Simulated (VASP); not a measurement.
# SrFeO3 (Pm-3m) in VASP: notebook, part 2 of 2

VASP 6.6.1.

### Step 3. Single point, PBEsol, collinear spin, ferromagnetic start (10.53 Å³/atom)

This run uses another cell than the first one, of 10.53 Å³/atom.

The input, INCAR:

```
PREC = Accurate ; ENCUT = 520
EDIFF = 1E-7 ; ISMEAR = 0
SIGMA = 0.1 ; LREAL = False
LASPH = True ; NELM = 150
ALGO = Normal ; ISIF = 2
LWAVE = False ; LCHARG = True
ISPIN = 2 ; MAGMOM = 0 2.88 0.18 0.18 0.18
LORBIT = 11 ; LMAXMIX = 4
GGA = PS ; LELF = True
LVHAR = True ; NBANDS = 30
```

The input, KPOINTS:

```
Automatic mesh
0
Gamma
  10 10 10
```

The input, POSCAR:

```
SrFeO3
1.0
    3.7484404011      0.0000000000      0.0000000000
    0.0000000000      3.7484404011      0.0000000000
    0.0000000000      0.0000000000      3.7484404011
Sr Fe O
1 1 3
Direct
    0.0000000000      0.0000000000      0.0000000000
    0.5000000000      0.5000000000      0.5000000000
    0.0000000000      0.5000000000      0.5000000000
    0.5000000000      0.0000000000      0.5000000000
    0.5000000000      0.5000000000      0.0000000000
```

Potentials or basis: VASP PAW PBE potentials, release 64 (Sr_sv, Fe, O).

Launch:

```sh
> cat potpaw_PBE.64/Sr_sv/POTCAR potpaw_PBE.64/Fe/POTCAR potpaw_PBE.64/O/POTCAR > POTCAR
> mpirun -np 1 vasp_std > vasp.out
```

OUTCAR:

```text
PREC = Accurate
   ENCUT = 520
   EDIFF = 1E-7
   ISMEAR = 0
   LREAL = False
   LASPH = True
   NELM = 150
   ISIF = 2
   ISPIN = 2
   LORBIT = 11
   GGA = PS

 ion  position               nearest neighbor table
   1  0.000  0.000  0.000-   3 2.65   4 2.65   5 2.65   3 2.65   4 2.65   3 2.65   5 2.65   3 2.65
                             4 2.65   5 2.65   4 2.65   5 2.65   2 3.25   2 3.25   2 3.25   2 3.25
   2  0.500  0.500  0.500-   3 1.87   4 1.87   5 1.87   5 1.87   4 1.87   3 1.87   1 3.25   1 3.25
                             1 3.25   1 3.25   1 3.25   1 3.25   1 3.25   1 3.25
   3  0.000  0.500  0.500-   2 1.87   2 1.87   1 2.65   1 2.65   1 2.65   1 2.65
[... 1824 lines left out ...]

 POSITION                                       TOTAL-FORCE (eV/Angst)
 -----------------------------------------------------------------------------------
      0.00000      0.00000      0.00000         0.000000      0.000000      0.000000
      1.87422      1.87422      1.87422         0.000000      0.000000      0.000000
      0.00000      1.87422      1.87422         0.000000      0.000000      0.000000
      1.87422      0.00000      1.87422         0.000000      0.000000      0.000000
      1.87422      1.87422      0.00000         0.000000      0.000000      0.000000
 -----------------------------------------------------------------------------------
    total drift:                                0.000000      0.000000      0.000000

  FREE ENERGIE OF THE ION-ELECTRON SYSTEM (eV)
  ---------------------------------------------------
  free  energy   TOTEN  =       -36.6945715079 eV

  energy  without entropy=      -36.6909494267  energy(sigma->0) =      -36.69276047

 total charge

# of ion       s       p       d       tot
------------------------------------------
    1        2.003   5.781   0.252   8.035
    2        0.468   0.791   6.129   7.388
    3        1.565   3.442   0.000   5.007
    4        1.565   3.442   0.000   5.007
    5        1.565   3.442   0.000   5.007
--------------------------------------------------
tot          7.164  16.898   6.381  30.443

 magnetization (x)

# of ion       s       p       d       tot
------------------------------------------
    1        0.002   0.006   0.007   0.015
    2        0.014   0.012   2.711   2.737
    3        0.011   0.149   0.000   0.160
    4        0.011   0.149   0.000   0.160
    5        0.011   0.149   0.000   0.160
--------------------------------------------------
tot          0.049   0.464   2.718   3.231
```

Run time: 90 s. Hardware: 1 thread of Intel Xeon 6975P-C (Granite Rapids), shared host; peak memory 0.27 GiB.

What came out:

```yaml
Free_energy: -36.6946 eV
Pressure: 7.3 GPa
Net_moment: 3.42 μB per cell
Site_moments: Sr +0.01; Fe +2.74; O +0.16 μB
Valence_electrons_inside_the_program's_atomic_spheres: Sr 8.04; Fe 7.39; O 5.01
```

Levels at points of the mesh, in eV from the Fermi level:
Spin up:
```
           k point  band 16  band 17  band 18  band 19  band 20  band 21  band 22  band 23  band 24  band 25
(0.00, 0.00, 0.00)    -2.24    -2.08    -2.08    -1.35    -1.35    -1.35     4.87     4.87     6.54     7.80
(0.50, 0.00, 0.00)    -2.06    -1.95    -1.95    -0.91    -0.91     0.79     7.05     7.39     7.97     9.64
(0.50, 0.50, 0.00)    -1.49    -1.22    -1.22    -1.04    -0.79     3.06     7.95     8.10     9.66     9.66
(0.50, 0.50, 0.50)    -0.99    -0.93    -0.93    -0.93     3.07     3.07     6.78     6.78     6.78     9.90
```
Spin down:
| k point | band 13 | band 14 | band 15 | band 16 | band 17 | band 18 | band 19 | band 20 |
| --- | --- | --- | --- | --- | --- | --- | --- | --- |
| (0.00, 0.00, 0.00) | -1.84 | -1.04 | -1.04 | -1.04 | -0.87 | -0.87 | -0.87 | 0.50 |
| (0.50, 0.00, 0.00) | -3.28 | -2.85 | -1.65 | -1.65 | -0.79 | 0.52 | 1.08 | 1.08 |
| (0.50, 0.50, 0.00) | -3.76 | -2.20 | -2.20 | -0.61 | 0.97 | 0.97 | 1.10 | 1.47 |
| (0.50, 0.50, 0.50) | -4.67 | -0.49 | -0.49 | -0.49 | 1.39 | 1.39 | 1.39 | 4.74 |

Caveat: the cell stands under pressure; the PAW data sets were made with another functional, which shifts forces and pressure a little; a cell with one magnetic atom can't hold antiferromagnetic order, which such compounds often take; semilocal functionals often make such compounds metallic where correlation or magnetic order opens a gap, which also shifts bond lengths. With open d or f shells a metallic result of PBEsol can be an artefact of self-interaction; +U or a hybrid may open a gap.
